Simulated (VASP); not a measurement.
# GdZn (Pm-3m) in VASP: a series of runs

Runs on GdZn. Level: LDA. Tasks: single point.

All numbers are computed with VASP 6.6.1; they aren't measurements. Logs are shortened: lines on timing, memory, paths and dates and some standing lists are left out, and cuts for length are marked.

## 1. The cell of the first run

Symmetry: Pm-3m, No. 221, cubic system. Conventional cell: a = 3.359 Å, b = 3.359 Å, c = 3.359 Å, α = 90.00°, β = 90.00°, γ = 90.00°. Within 3.8 Å of Gd (site symmetry m-3m) lie 8 Zn at 2.91 Å and 6 Gd at 3.36 Å. Zn (site symmetry m-3m) has 8 Gd at 2.91 Å and 6 Zn at 3.36 Å within 3.8 Å.

## 2. Single point, LDA, collinear spin, ferromagnetic start (18.94 Å³/atom)

The input, INCAR:

```
SYSTEM = GdZn
ALGO = Normal
EDIFF = 1E-7
ENCUT = 520
GGA = CA
ISIF = 2
ISMEAR = -1
ISPIN = 2
LASPH = .TRUE.
LCHARG = .FALSE.
LMAXMIX = 6
LORBIT = 11
LREAL = .FALSE.
LWAVE = .FALSE.
MAGMOM = 7 0
NBANDS = 26
NELM = 150
PREC = Accurate
SIGMA = 0.05
```

The input, KPOINTS:

```
k-points
0
G
  11 11 11
  0 0 0
```

The input, POSCAR:

```
GdZn
1.0
    3.3586536800      0.0000000000      0.0000000000
    0.0000000000      3.3586536800      0.0000000000
    0.0000000000      0.0000000000      3.3586536800
Gd Zn
1 1
Direct
    0.0000000000      0.0000000000      0.0000000000
    0.5000000000      0.5000000000      0.5000000000
```

Potentials or basis: VASP PAW PBE potentials, release 64 (Gd, Zn).

The run is started by

```
$ cat potpaw_PBE.64/Gd/POTCAR potpaw_PBE.64/Zn/POTCAR > POTCAR
$ mpirun -np 1 vasp_std > vasp.out
```

OUTCAR:

```text
SYSTEM = GdZn
   EDIFF = 1E-7
   ENCUT = 520
   GGA = CA
   ISIF = 2
   ISMEAR = -1
   ISPIN = 2
   LASPH = .TRUE.
   LORBIT = 11
   LREAL = .FALSE.
   NELM = 150
   PREC = Accurate

 ion  position               nearest neighbor table
   1  0.000  0.000  0.000-   2 2.91   2 2.91   2 2.91   2 2.91   2 2.91   2 2.91   2 2.91   2 2.91

   2  0.500  0.500  0.500-   1 2.91   1 2.91   1 2.91   1 2.91   1 2.91   1 2.91   1 2.91   1 2.91

  LATTYP: Found a simple cubic cell.
 ALAT       =     3.3586536800

  Lattice vectors:

 A1 = (   3.3586536800,   0.0000000000,   0.0000000000)
 A2 = (   0.0000000000,   3.3586536800,   0.0000000000)
 A3 = (   0.0000000000,   0.0000000000,   3.3586536800)

Analysis of symmetry for initial positions (statically):
=====================================================================
 Subroutine PRICEL returns:
 Original cell was already a primitive cell.

 Routine SETGRP: Setting up the symmetry group for a
 simple cubic supercell.

 Subroutine GETGRP returns: Found 48 space group operations
 (whereof 48 operations were pure point group operations)
 out of a pool of 48 trial point group operations.

The static configuration has the point symmetry O_h .

Analysis of symmetry for dynamics (positions and initial velocities):
=====================================================================
 Subroutine PRICEL returns:
 Original cell was already a primitive cell.

 Routine SETGRP: Setting up the symmetry group for a
 simple cubic supercell.

 Subroutine GETGRP returns: Found 48 space group operations
 (whereof 48 operations were pure point group operations)
 out of a pool of 48 trial point group operations.

The dynamic configuration has the point symmetry O_h .

Analysis of structural, dynamic, and magnetic symmetry:
=====================================================================
 Subroutine PRICEL returns:
 Original cell was already a primitive cell.

 Routine SETGRP: Setting up the symmetry group for a
 simple cubic supercell.

 Subroutine GETGRP returns: Found 48 space group operations
 (whereof 48 operations were pure point group operations)
 out of a pool of 48 trial point group operations.

The overall configuration has the point symmetry O_h .

 Subroutine INISYM returns: Found 48 space group operations
 (whereof 48 operations are pure point group operations),
 and found     1 'primitive' translations

----------------------------------------------------------------------------------------

                                     Primitive cell

  volume of cell :      37.8875

  direct lattice vectors                    reciprocal lattice vectors
     3.358653680  0.000000000  0.000000000     0.297738349  0.000000000  0.000000000
     0.000000000  3.358653680  0.000000000     0.000000000  0.297738349  0.000000000
     0.000000000  0.000000000  3.358653680     0.000000000  0.000000000  0.297738349

  length of vectors
     3.358653680  3.358653680  3.358653680     0.297738349  0.297738349  0.297738349

  position of ions in fractional coordinates (direct lattice)
     0.000000000  0.000000000  0.000000000
     0.500000000  0.500000000  0.500000000

  ion indices of the primitive-cell ions
   primitive index   ion index
                 1           1
                 2           2

----------------------------------------------------------------------------------------

 KPOINTS: k-points

Automatic generation of k-mesh.
 Grid dimensions read from file:
 generate k-points for:   11   11   11

 Generating k-lattice:

  Cartesian coordinates                     Fractional coordinates (reciprocal lattice)
     0.027067123  0.000000000  0.000000000     0.090909091  0.000000000  0.000000000
     0.000000000  0.027067123  0.000000000     0.000000000  0.090909091  0.000000000
     0.000000000  0.000000000  0.027067123     0.000000000  0.000000000  0.090909091

  Length of vectors
     0.027067123  0.027067123  0.027067123

  Shift w.r.t. Gamma in fractional coordinates (k-lattice)
     0.000000000  0.000000000  0.000000000

 Subroutine IBZKPT returns following result:
 ===========================================

 Found     56 irreducible k-points:

 Following reciprocal coordinates:
            Coordinates               Weight
  0.000000  0.000000  0.000000      1.000000
  0.090909  0.000000  0.000000      6.000000
  0.181818  0.000000  0.000000      6.000000
  0.272727  0.000000  0.000000      6.000000
  0.363636  0.000000  0.000000      6.000000
  0.454545  0.000000  0.000000      6.000000
[... 16 lines left out ...]
  0.181818  0.090909  0.090909     24.000000
  0.272727  0.090909  0.090909     24.000000
 [... further k-points ...]
   k-points           NKPTS =     56   k-points in BZ     NKDIM =     56   number of bands    NBANDS=     26
   number of dos      NEDOS =    301   number of ions     NIONS =      2
   total plane-waves  NPLWV =  21952
   dimension x,y,z NGX =    28 NGY =   28 NGZ =   28
   dimension x,y,z NGXF=    56 NGYF=   56 NGZF=   56
   ions per type =               1   1
   NGX,Y,Z   is equivalent  to a cutoff of  13.86, 13.86, 13.86 a.u.
   NGXF,Y,Z  is equivalent  to a cutoff of  27.72, 27.72, 27.72 a.u.
 SYSTEM =  GdZn
   PREC   = accura    normal or accurate (medium, high low for compatibility)
   ISTART =      0    job   : 0-new  1-cont  2-samecut
   ICHARG =      2    charge: 1-file 2-atom 10-const
   ISPIN  =      2    spin polarized calculation?
   LNONCOLLINEAR =      F non collinear calculations
   LSORBIT =      F    spin-orbit coupling
   LASPH  =      T    aspherical Exc in radial PAW
   ENCUT  =  520.0 eV  38.22 Ry    6.18 a.u.   6.24  6.24  6.24*2*pi/ulx,y,z
   NELM   =    150;   NELMIN=  2; NELMDL= -5     # of ELM steps
   EDIFF  = 0.1E-06   stopping-criterion for ELM
   LREAL  =      F    real-space projection
   EDIFFG = 0.1E-05   stopping-criterion for IOM
   NSW    =      0    number of steps for IOM
   IBRION =     -1    ionic relax: 0-MD 1-quasi-New 2-CG
   NFREE  =      0    steps in history (QN), initial steepest desc. (CG)
   ISIF   =      2    stress and relaxation
   ISYM   =      2    0-nonsym 1-usesym 2-fastsym
   POTIM  = 0.5000    time-step for ionic-motion
   TEBEG  =    0.0;   TEEND  =   0.0 temperature during run
   PSTRESS=    0.0 pullay stress
   NELECT =      30.0000    total number of electrons
   NUPDOWN=      -1.0000    fix difference up-down
   EMIN   =  10.00;   EMAX   =-10.00  energy-range for DOS
   EFERMI =   0.00;   METHOD = LEGACY
   ISMEAR =    -1;   SIGMA  =   0.05  broadening in eV -4-tet -1-fermi 0-gaus
   EFERMI_NEDOS =   21; number of points for ismear=-14 and -15
   IALGO  =     38    algorithm
   IMIX   =      4    mixing-type and parameters
     AMIX     =   0.40;   BMIX     =  1.00
     AMIX_MAG =   1.60;   BMIX_MAG =  1.00
  volume/ion in A,a.u.               =      18.94       127.84
  Fermi-wavevector in a.u.,A,eV,Ry     =   1.514549  2.862083 31.209846  2.293859
  Thomas-Fermi vector in A             =   2.624192
   LORBIT       =     11    0 simple, 1 ext, 2 COOP (PROOUT), +10 PAW based schemes
   GGA     = CA    functional components
   LHFCALC =     F    Hartree Fock is set to
   AEXX    =    0.0000 exact exchange contribution
   IVDW    =     0    specifies the selected vdW correction
   LEPSILON=     F    determine dielectric tensor
   LRPA    =     F    only Hartree local field effects (RPA)
 spin polarized calculation
  energy-cutoff  :      520.00
  volume of cell :       37.89
 maximum number of plane-waves:      1031
 NGX is ok and might be reduce to    28
   NGX = 13   NGY = 13   NGZ = 13

 number of electron      29.9999993 magnetization       7.3052436

 Free energy of the ion-electron system (eV)
  ---------------------------------------------------
  ext. energy  EPLUGINS =         0.00000000
  ---------------------------------------------------
  free energy    TOTEN  =       -14.15107260 eV

  energy without entropy =      -14.13606861  energy(sigma->0) =      -14.14357061

 E-fermi :   3.8697     XC(G=0): -12.0106

 val. band max:        3.8441084655   @ k =   0.1818   0.1818   0.0000
 cond. band min:       3.8882770126   @ k =   0.4545   0.4545   0.0909
 fundamental gap:      0.0441685471
 Fermi energy:         3.8697149399

 spin component 1

 k-point     1 :       0.0000    0.0000    0.0000
  band No.  band energies     occupation
      1     -40.4835      1.00000
      2     -17.8093      1.00000
      3     -17.8093      1.00000
      4     -17.8093      1.00000
      5      -3.9747      1.00000
      6      -3.8308      1.00000
[... 18 lines left out ...]
     25       9.6854      0.00000
     26      15.1895      0.00000
[... 644 lines left out ...]
      4     -17.8243      1.00000
      5      -3.7362      1.00000
      6      -3.6131      1.00000
[... 18 lines left out ...]
     25      13.3272      0.00000
     26      14.6672      0.00000

 [... further k-points ...]

 spin component 2

 k-point     1 :       0.0000    0.0000    0.0000
  band No.  band energies     occupation
      1     -37.6104      1.00000
      2     -15.6309      1.00000
      3     -15.6309      1.00000
      4     -15.6309      1.00000
      5      -3.7865      1.00000
      6      -3.7865      1.00000
[... 18 lines left out ...]
     25      10.2653      0.00000
     26      15.9023      0.00000
[... 644 lines left out ...]
      4     -15.6482      1.00000
      5      -3.6950      1.00000
      6      -3.5703      1.00000
[... 18 lines left out ...]
     25      14.1192      0.00000
     26      15.1479      0.00000

 [... further k-points ...]
[... 5 lines left out ...]
  --------------------------------------------------------------------------------------
  -------------------------------------------------------------------------------------
  Total        2.3387854      2.3387854      2.3387854      0.0000000     -0.0000000     -0.0000000
  in kB       98.9020491     98.9020491     98.9020491      0.0000000     -0.0000000     -0.0000000
  external PRESSURE =      98.9020491 kB  Pullay stress =       0.0000000 kB

 VOLUME and BASIS-vectors are now :
 -----------------------------------------------------------------------------
  energy-cutoff  :      520.00
  volume of cell :       37.89
      direct lattice vectors                 reciprocal lattice vectors
     3.358653680  0.000000000  0.000000000     0.297738349  0.000000000  0.000000000
     0.000000000  3.358653680  0.000000000     0.000000000  0.297738349  0.000000000
     0.000000000  0.000000000  3.358653680     0.000000000  0.000000000  0.297738349

 POSITION                                       TOTAL-FORCE (eV/Angst)
 -----------------------------------------------------------------------------------
      0.00000      0.00000      0.00000         0.000000      0.000000      0.000000
      1.67933      1.67933      1.67933         0.000000      0.000000      0.000000
 -----------------------------------------------------------------------------------
    total drift:                                0.000000      0.000000      0.000000

  FREE ENERGIE OF THE ION-ELECTRON SYSTEM (eV)
  ---------------------------------------------------
  free  energy   TOTEN  =       -14.1510726048 eV

  energy  without entropy=      -14.1360686072  energy(sigma->0) =      -14.14357061

 total charge

# of ion       s       p       d       f       tot
--------------------------------------------------
    1        2.060   5.557   0.689   7.025  15.330
    2        0.754   0.504   9.699   0.000  10.957
--------------------------------------------------
tot          2.814   6.061  10.388   7.025  26.288

 magnetization (x)

# of ion       s       p       d       f       tot
--------------------------------------------------
    1        0.004  -0.044   0.199   6.732   6.892
    2       -0.021   0.011   0.018   0.000   0.008
--------------------------------------------------
tot         -0.017  -0.033   0.217   6.732   6.899
```

Wall time 9.7 min (1 thread of AMD EPYC 7R13, shared host); peak memory 0.2 GiB.

What came out:

```
Free energy                                           : -14.1511 eV
Pressure                                              : 9.9 GPa
Net moment                                            : 7.31 μB per cell
Site moments                                          : Gd +6.89; Zn +0.01 μB
Valence electrons inside the program's atomic spheres : Gd 15.33; Zn 10.96
```

Caveat: the cell stands under pressure; the PAW data sets were made with another functional, which shifts forces and pressure a little; spin-orbit coupling is left out, which moves the levels of the heavy elements; semilocal functionals describe open f shells poorly, which spoils levels, moments and volumes. The state reached can hang on the start; a lower one may exist.

## 3. Single point, LDA, collinear spin, ferromagnetic start (20.36 Å³/atom)

This run uses another cell than the first one, of 20.36 Å³/atom.

The input, INCAR:

```
ALGO = Normal
EDIFF = 1E-6
ENCUT = 520
GGA = CA
ISIF = 2
ISMEAR = -1
ISPIN = 2
LASPH = T
LCHARG = T
LELF = T
LMAXMIX = 6
LORBIT = 11
LREAL = F
LVHAR = T
LWAVE = F
MAGMOM = 7 0
NBANDS = 26
NELM = 150
PREC = Accurate
SIGMA = 0.05
```

The input, KPOINTS:

```
k-points
0
Gamma
  11 11 11
```

The input, POSCAR:

```
GdZn
1.0
    3.4406041824      0.0000000000      0.0000000000
    0.0000000000      3.4406041824      0.0000000000
    0.0000000000      0.0000000000      3.4406041824
Gd Zn
1 1
Direct
    0.0000000000      0.0000000000      0.0000000000
    0.5000000000      0.5000000000      0.5000000000
```

Potentials or basis: VASP PAW PBE potentials, release 64 (Gd, Zn).

The run is started by

```
$ cat potpaw_PBE.64/Gd/POTCAR potpaw_PBE.64/Zn/POTCAR > POTCAR
$ mpirun -np 1 vasp_std > vasp.out
```

Wall time 8.6 min (1 thread of AMD EPYC 7R13, shared host); peak memory 0.21 GiB.

It converged, with:

| Quantity | Value |
| --- | --- |
| Free energy | -14.2649 eV |
| Pressure | 3.2 GPa |
| Net moment | 7.32 μB per cell |
| Site moments | Gd +6.89; Zn +0.01 μB |
| Valence electrons inside the program's atomic spheres | Gd 15.27; Zn 10.90 |

Levels at points of the mesh, in eV from the Fermi level:
Spin up:
```tsv
k point	band 16	band 17	band 18	band 19	band 20	band 21	band 22	band 23
(0.00, 0.00, 0.00)	-4.14	-4.09	-0.56	-0.56	4.92	4.92	4.92	5.45
```
Spin down:
```tsv
k point	band 8	band 9	band 10	band 11	band 12	band 13	band 14	band 15
(0.00, 0.00, 0.00)	-7.20	-7.20	-7.20	0.24	0.24	0.62	0.62	0.62
```

Caveat: the cell stands under pressure; the PAW data sets were made with another functional, which shifts forces and pressure a little; spin-orbit coupling is left out, which moves the levels of the heavy elements; semilocal functionals describe open f shells poorly, which spoils levels, moments and volumes.

## 4. Single point, LDA, collinear spin, ferromagnetic start (21.79 Å³/atom)

This run uses another cell than the first one, of 21.79 Å³/atom.

The input, INCAR:

```
SYSTEM = GdZn
  ALGO = Normal
  EDIFF = 1E-6
  ENCUT = 520
  GGA = CA
  ISIF = 2
  ISMEAR = -1
  ISPIN = 2
  LASPH = .TRUE.
  LCHARG = .FALSE.
  LMAXMIX = 6
  LORBIT = 11
  LREAL = .FALSE.
  LWAVE = .FALSE.
  MAGMOM = 7 0
  NBANDS = 26
  NELM = 150
  PREC = Accurate
  SIGMA = 0.05
```

The input, KPOINTS:

```
k-points
0
G
  11 11 11
  0 0 0
```

The input, POSCAR:

```
GdZn
1.0
    3.5188263733      0.0000000000      0.0000000000
    0.0000000000      3.5188263733      0.0000000000
    0.0000000000      0.0000000000      3.5188263733
Gd Zn
1 1
Direct
    0.0000000000      0.0000000000      0.0000000000
    0.5000000000      0.5000000000      0.5000000000
```

The run is started by

```
$ cat potpaw_PBE.64/Gd/POTCAR potpaw_PBE.64/Zn/POTCAR > POTCAR
$ mpirun -np 1 vasp_std > vasp.out
```

It took 8.4 min on 1 thread of AMD EPYC 7R13, shared host; peak memory 0.21 GiB.

Results (log left out):

* Free energy: -14.2791 eV
* Pressure: -1.4 GPa
* Net moment: 7.32 μB per cell
* Site moments: Gd +6.87; Zn +0.01 μB
* Valence electrons inside the program's atomic spheres: Gd 15.23; Zn 10.85

Levels at points of the mesh, in eV from the Fermi level:
Spin up:
```tsv
k point	band 17	band 18	band 19	band 20	band 21	band 22
(0.00, 0.00, 0.00)	-4.18	-0.47	-0.47	4.60	4.60	4.60
```
Spin down:
| k point | band 8 | band 9 | band 10 | band 11 | band 12 | band 13 | band 14 | band 15 |
| --- | --- | --- | --- | --- | --- | --- | --- | --- |
| (0.00, 0.00, 0.00) | -7.08 | -7.08 | -7.01 | 0.31 | 0.31 | 0.53 | 0.53 | 0.53 |

Caveat: the PAW data sets were made with another functional, which shifts forces and pressure a little; spin-orbit coupling is left out, which moves the levels of the heavy elements; semilocal functionals describe open f shells poorly, which spoils levels, moments and volumes. The state reached can hang on the start; a lower one may exist.

[end of part 1 of 2]
